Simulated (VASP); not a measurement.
# YbRh (Pm-3m) in VASP: single point with LDA

Aim: the single point of YbRh with LDA.

Program: VASP 6.6.1. These are calculated values, not measurements. Logs are shortened: lines on timing, memory, paths and dates and some standing lists are left out, and cuts for length are marked.

### Step 1. The crystal as given

It takes space group Pm-3m (No. 221, cubic). Conventional cell: a = 3.321 Å, b = 3.321 Å, c = 3.321 Å, α = 90.00°, β = 90.00°, γ = 90.00°. Yb (site symmetry m-3m) has 8 Rh at 2.88 Å as nearest neighbours. Rh (site symmetry m-3m) is surrounded by 8 Yb at 2.88 Å.

The cell comes from a database or a generator and needn't be the stable form of this composition.

### Step 2. Single point, LDA, collinear spin, typed start

INCAR reads:

```
SYSTEM = YbRh
ALGO     = Normal         ! electronic algorithm
EDIFF    = 1E-7           ! SCF threshold, eV
ENCUT    = 520            ! plane-wave cutoff, eV
GGA      = CA             ! functional
ISIF     = 2              ! what is computed and relaxed
ISMEAR   = -1             ! smearing method
ISPIN    = 2              ! spin polarisation
LASPH    = .TRUE.         ! aspherical terms in the spheres
LCHARG   = .FALSE.        ! write CHGCAR
LMAXMIX  = 6              ! l up to which the mixer works
LORBIT   = 11             ! projections on sites
LREAL    = .FALSE.        ! projectors in reciprocal space
LWAVE    = .FALSE.        ! write WAVECAR
MAGMOM   = 1 1            ! initial moments
NBANDS   = 30             ! bands
NELM     = 150            ! most SCF steps
PREC     = Accurate       ! precision mode
SIGMA    = 0.05           ! smearing width, eV
```

KPOINTS reads:

```
k-points
0
G
  8 8 8
  0 0 0
```

POSCAR reads:

```
YbRh
1.0
    3.3207540000      0.0000000000      0.0000000000
    0.0000000000      3.3207540000      0.0000000000
    0.0000000000      0.0000000000      3.3207540000
Yb Rh
1 1
Direct
    0.5000000000      0.5000000000      0.5000000000
    0.0000000000      0.0000000000      0.0000000000
```

Potentials or basis: VASP PAW PBE potentials, release 64 (Yb, Rh_pv).

On the command line:

```
> cat potpaw_PBE.64/Yb/POTCAR potpaw_PBE.64/Rh_pv/POTCAR > POTCAR
> mpirun -np 1 vasp_std > vasp.out
```

OUTCAR:

```text
SYSTEM = YbRh
   EDIFF = 1E-7
   ENCUT = 520
   GGA = CA
   ISIF = 2
   ISMEAR = -1
   ISPIN = 2
   LASPH = .TRUE.
   LORBIT = 11
   LREAL = .FALSE.
   NELM = 150
   PREC = Accurate

 ion  position               nearest neighbor table
   1  0.500  0.500  0.500-   2 2.88   2 2.88   2 2.88   2 2.88   2 2.88   2 2.88   2 2.88   2 2.88

   2  0.000  0.000  0.000-   1 2.88   1 2.88   1 2.88   1 2.88   1 2.88   1 2.88   1 2.88   1 2.88

  LATTYP: Found a simple cubic cell.
 ALAT       =     3.3207540000

  Lattice vectors:

 A1 = (   3.3207540000,   0.0000000000,   0.0000000000)
 A2 = (   0.0000000000,   3.3207540000,   0.0000000000)
 A3 = (   0.0000000000,   0.0000000000,   3.3207540000)

Analysis of symmetry for initial positions (statically):
=====================================================================
 Subroutine PRICEL returns:
 Original cell was already a primitive cell.

 Routine SETGRP: Setting up the symmetry group for a
 simple cubic supercell.

 Subroutine GETGRP returns: Found 48 space group operations
 (whereof 48 operations were pure point group operations)
 out of a pool of 48 trial point group operations.

The static configuration has the point symmetry O_h .

Analysis of symmetry for dynamics (positions and initial velocities):
=====================================================================
 Subroutine PRICEL returns:
 Original cell was already a primitive cell.

 Routine SETGRP: Setting up the symmetry group for a
 simple cubic supercell.

 Subroutine GETGRP returns: Found 48 space group operations
 (whereof 48 operations were pure point group operations)
 out of a pool of 48 trial point group operations.

The dynamic configuration has the point symmetry O_h .

Analysis of structural, dynamic, and magnetic symmetry:
=====================================================================
 Subroutine PRICEL returns:
 Original cell was already a primitive cell.

 Routine SETGRP: Setting up the symmetry group for a
 simple cubic supercell.

 Subroutine GETGRP returns: Found 48 space group operations
 (whereof 48 operations were pure point group operations)
 out of a pool of 48 trial point group operations.

The overall configuration has the point symmetry O_h .

 Subroutine INISYM returns: Found 48 space group operations
 (whereof 48 operations are pure point group operations),
 and found     1 'primitive' translations

----------------------------------------------------------------------------------------

                                     Primitive cell

  volume of cell :      36.6193

  direct lattice vectors                    reciprocal lattice vectors
     3.320754000  0.000000000  0.000000000     0.301136429  0.000000000  0.000000000
     0.000000000  3.320754000  0.000000000     0.000000000  0.301136429  0.000000000
     0.000000000  0.000000000  3.320754000     0.000000000  0.000000000  0.301136429

  length of vectors
     3.320754000  3.320754000  3.320754000     0.301136429  0.301136429  0.301136429

  position of ions in fractional coordinates (direct lattice)
     0.500000000  0.500000000  0.500000000
     0.000000000  0.000000000  0.000000000

  ion indices of the primitive-cell ions
   primitive index   ion index
                 1           1
                 2           2

----------------------------------------------------------------------------------------

 KPOINTS: k-points

Automatic generation of k-mesh.
 Grid dimensions read from file:
 generate k-points for:    8    8    8

 Generating k-lattice:

  Cartesian coordinates                     Fractional coordinates (reciprocal lattice)
     0.037642054  0.000000000  0.000000000     0.125000000  0.000000000  0.000000000
     0.000000000  0.037642054  0.000000000     0.000000000  0.125000000  0.000000000
     0.000000000  0.000000000  0.037642054     0.000000000  0.000000000  0.125000000

  Length of vectors
     0.037642054  0.037642054  0.037642054

  Shift w.r.t. Gamma in fractional coordinates (k-lattice)
     0.000000000  0.000000000  0.000000000

 Subroutine IBZKPT returns following result:
 ===========================================

 Found     35 irreducible k-points:

 Following reciprocal coordinates:
            Coordinates               Weight
  0.000000  0.000000  0.000000      1.000000
  0.125000  0.000000  0.000000      6.000000
  0.250000  0.000000  0.000000      6.000000
  0.375000  0.000000  0.000000      6.000000
  0.500000  0.000000  0.000000      3.000000
  0.125000  0.125000  0.000000     12.000000
[... 16 lines left out ...]
  0.375000  0.375000  0.125000     24.000000
  0.500000  0.375000  0.125000     24.000000
 [... further k-points ...]
   k-points           NKPTS =     35   k-points in BZ     NKDIM =     35   number of bands    NBANDS=     30
   number of dos      NEDOS =    301   number of ions     NIONS =      2
   total plane-waves  NPLWV =  21952
   dimension x,y,z NGX =    28 NGY =   28 NGZ =   28
   dimension x,y,z NGXF=    56 NGYF=   56 NGZF=   56
   ions per type =               1   1
   NGX,Y,Z   is equivalent  to a cutoff of  14.02, 14.02, 14.02 a.u.
   NGXF,Y,Z  is equivalent  to a cutoff of  28.04, 28.04, 28.04 a.u.
 SYSTEM =  YbRh
   PREC   = accura    normal or accurate (medium, high low for compatibility)
   ISTART =      0    job   : 0-new  1-cont  2-samecut
   ICHARG =      2    charge: 1-file 2-atom 10-const
   ISPIN  =      2    spin polarized calculation?
   LNONCOLLINEAR =      F non collinear calculations
   LSORBIT =      F    spin-orbit coupling
   LASPH  =      T    aspherical Exc in radial PAW
   ENCUT  =  520.0 eV  38.22 Ry    6.18 a.u.   6.17  6.17  6.17*2*pi/ulx,y,z
   NELM   =    150;   NELMIN=  2; NELMDL= -5     # of ELM steps
   EDIFF  = 0.1E-06   stopping-criterion for ELM
   LREAL  =      F    real-space projection
   EDIFFG = 0.1E-05   stopping-criterion for IOM
   NSW    =      0    number of steps for IOM
   IBRION =     -1    ionic relax: 0-MD 1-quasi-New 2-CG
   NFREE  =      0    steps in history (QN), initial steepest desc. (CG)
   ISIF   =      2    stress and relaxation
   ISYM   =      2    0-nonsym 1-usesym 2-fastsym
   POTIM  = 0.5000    time-step for ionic-motion
   TEBEG  =    0.0;   TEEND  =   0.0 temperature during run
   PSTRESS=    0.0 pullay stress
   NELECT =      39.0000    total number of electrons
   NUPDOWN=      -1.0000    fix difference up-down
   EMIN   =  10.00;   EMAX   =-10.00  energy-range for DOS
   EFERMI =   0.00;   METHOD = LEGACY
   ISMEAR =    -1;   SIGMA  =   0.05  broadening in eV -4-tet -1-fermi 0-gaus
   EFERMI_NEDOS =   21; number of points for ismear=-14 and -15
   IALGO  =     38    algorithm
   IMIX   =      4    mixing-type and parameters
     AMIX     =   0.40;   BMIX     =  1.00
     AMIX_MAG =   1.60;   BMIX_MAG =  1.00
  volume/ion in A,a.u.               =      18.31       123.56
  Fermi-wavevector in a.u.,A,eV,Ry     =   1.671833  3.159307 38.028650  2.795027
  Thomas-Fermi vector in A             =   2.757087
   LORBIT       =     11    0 simple, 1 ext, 2 COOP (PROOUT), +10 PAW based schemes
   GGA     = CA    functional components
   LHFCALC =     F    Hartree Fock is set to
   AEXX    =    0.0000 exact exchange contribution
   IVDW    =     0    specifies the selected vdW correction
   LEPSILON=     F    determine dielectric tensor
   LRPA    =     F    only Hartree local field effects (RPA)
 spin polarized calculation
  energy-cutoff  :      520.00
  volume of cell :       36.62
 maximum number of plane-waves:      1021
 NGX is ok and might be reduce to    28
   NGX = 13   NGY = 13   NGZ = 13

 number of electron      39.0000004 magnetization       0.3464067

 Free energy of the ion-electron system (eV)
  ---------------------------------------------------
  ext. energy  EPLUGINS =         0.00000000
  ---------------------------------------------------
  free energy    TOTEN  =       -14.10264976 eV

  energy without entropy =      -14.05879514  energy(sigma->0) =      -14.08072245

 E-fermi :   5.5353     XC(G=0): -12.9364

 val. band max:        5.5298421379   @ k =   0.5000   0.1250   0.0000
 cond. band min:       5.5400685261   @ k =   0.3750   0.3750   0.1250
 fundamental gap:      0.0102263882
 Fermi energy:         5.5353353750

 spin component 1

 k-point     1 :       0.0000    0.0000    0.0000
  band No.  band energies     occupation
      1     -45.3170      1.00000
      2     -39.8962      1.00000
      3     -39.8962      1.00000
      4     -39.8962      1.00000
      5     -17.5260      1.00000
      6     -17.5260      1.00000
[... 22 lines left out ...]
     29      21.8137      0.00000
     30      21.8140      0.00000
[... 728 lines left out ...]
  band No.  band energies     occupation
      1     -45.2672      1.00000
      2     -39.9342      1.00000
      3     -39.9285      1.00000
      4     -39.8950      1.00000
      5     -18.0011      1.00000
      6     -17.9158      1.00000
[... 22 lines left out ...]
     29      19.3953      0.00000
     30      20.8171      0.00000

 [... further k-points ...]

 spin component 2

 k-point     1 :       0.0000    0.0000    0.0000
  band No.  band energies     occupation
      1     -45.1940      1.00000
      2     -39.8684      1.00000
      3     -39.8684      1.00000
      4     -39.8684      1.00000
      5     -17.4406      1.00000
      6     -17.4406      1.00000
[... 22 lines left out ...]
     29      21.8203      0.00000
     30      21.8204      0.00000
[... 728 lines left out ...]
  band No.  band energies     occupation
      1     -45.1438      1.00000
      2     -39.9064      1.00000
      3     -39.9008      1.00000
      4     -39.8672      1.00000
      5     -17.9201      1.00000
      6     -17.8340      1.00000
[... 22 lines left out ...]
     29      19.4086      0.00000
     30      20.8367      0.00000

 [... further k-points ...]
[... 5 lines left out ...]
  --------------------------------------------------------------------------------------
  -------------------------------------------------------------------------------------
  Total       -0.7163305     -0.7163305     -0.7163305     -0.0000000      0.0000000      0.0000000
  in kB      -31.3410753    -31.3410753    -31.3410753     -0.0000000      0.0000000      0.0000000
  external PRESSURE =     -31.3410753 kB  Pullay stress =       0.0000000 kB

 VOLUME and BASIS-vectors are now :
 -----------------------------------------------------------------------------
  energy-cutoff  :      520.00
  volume of cell :       36.62
      direct lattice vectors                 reciprocal lattice vectors
     3.320754000  0.000000000  0.000000000     0.301136429  0.000000000  0.000000000
     0.000000000  3.320754000  0.000000000     0.000000000  0.301136429  0.000000000
     0.000000000  0.000000000  3.320754000     0.000000000  0.000000000  0.301136429

 POSITION                                       TOTAL-FORCE (eV/Angst)
 -----------------------------------------------------------------------------------
      1.66038      1.66038      1.66038         0.000000      0.000000      0.000000
      0.00000      0.00000      0.00000         0.000000      0.000000      0.000000
 -----------------------------------------------------------------------------------
    total drift:                                0.000000      0.000000      0.000000

  FREE ENERGIE OF THE ION-ELECTRON SYSTEM (eV)
  ---------------------------------------------------
  free  energy   TOTEN  =       -14.1026497623 eV

  energy  without entropy=      -14.0587951364  energy(sigma->0) =      -14.08072245

 total charge

# of ion       s       p       d       f       tot
--------------------------------------------------
    1        2.228   6.067   0.560  13.440  22.294
    2        0.390   6.134   7.352   0.000  13.876
--------------------------------------------------
tot          2.617  12.200   7.912  13.440  36.170

 magnetization (x)

# of ion       s       p       d       f       tot
--------------------------------------------------
    1        0.000  -0.003  -0.002   0.317   0.312
    2       -0.001  -0.002   0.041   0.000   0.039
--------------------------------------------------
tot         -0.000  -0.005   0.039   0.317   0.350
```

It took 2.2 min on 1 thread of Intel Xeon Platinum 8488C (Sapphire Rapids), shared host; peak memory 0.21 GiB.

Results:

- Free energy: -14.1026 eV
- Pressure: -3.1 GPa
- Band gap on the k mesh: none (metal or under the smearing width)
- Net moment: 0.35 μB per cell
- Site moments: Yb +0.31; Rh +0.04 μB
- Valence electrons inside the program's atomic spheres: Yb 22.29; Rh 13.88

Levels at points of the mesh, in eV from the Fermi level:
Spin up:
| k point | band 17 | band 18 | band 19 | band 20 | band 21 | band 22 | band 23 | band 24 |
| --- | --- | --- | --- | --- | --- | --- | --- | --- |
| (0.00, 0.00, 0.00) | -0.56 | -0.52 | -0.52 | -0.52 | 3.58 | 3.58 | 8.29 | 8.29 |
| (0.50, 0.00, 0.00) | -0.33 | -0.23 | -0.23 | -0.08 | 1.14 | 1.61 | 3.79 | 3.79 |
| (0.50, 0.50, 0.00) | -0.45 | -0.43 | -0.30 | 0.95 | 2.63 | 2.63 | 4.26 | 7.42 |
| (0.50, 0.50, 0.50) | -0.47 | -0.25 | -0.25 | -0.15 | -0.15 | -0.15 | 6.42 | 9.65 |
Spin down:
```
           k point  band 16  band 17  band 18  band 19  band 20  band 21  band 22  band 23
(0.00, 0.00, 0.00)    -0.34    -0.29    -0.29    -0.29    -0.27     3.60     3.60     8.33
(0.50, 0.00, 0.00)    -0.24    -0.12    -0.02    -0.02     0.15     1.17     1.62     3.81
(0.50, 0.50, 0.00)    -0.31    -0.28    -0.23    -0.19     0.97     2.65     2.65     4.28
(0.50, 0.50, 0.50)    -0.25    -0.25    -0.23    -0.23    -0.15    -0.15    -0.15     6.45
```

Caveat: the PAW data sets were made with another functional, which shifts forces and pressure a little; spin-orbit coupling is left out, which moves the levels of the heavy elements; without U or exact exchange the f levels are misplaced, which can shift volumes.
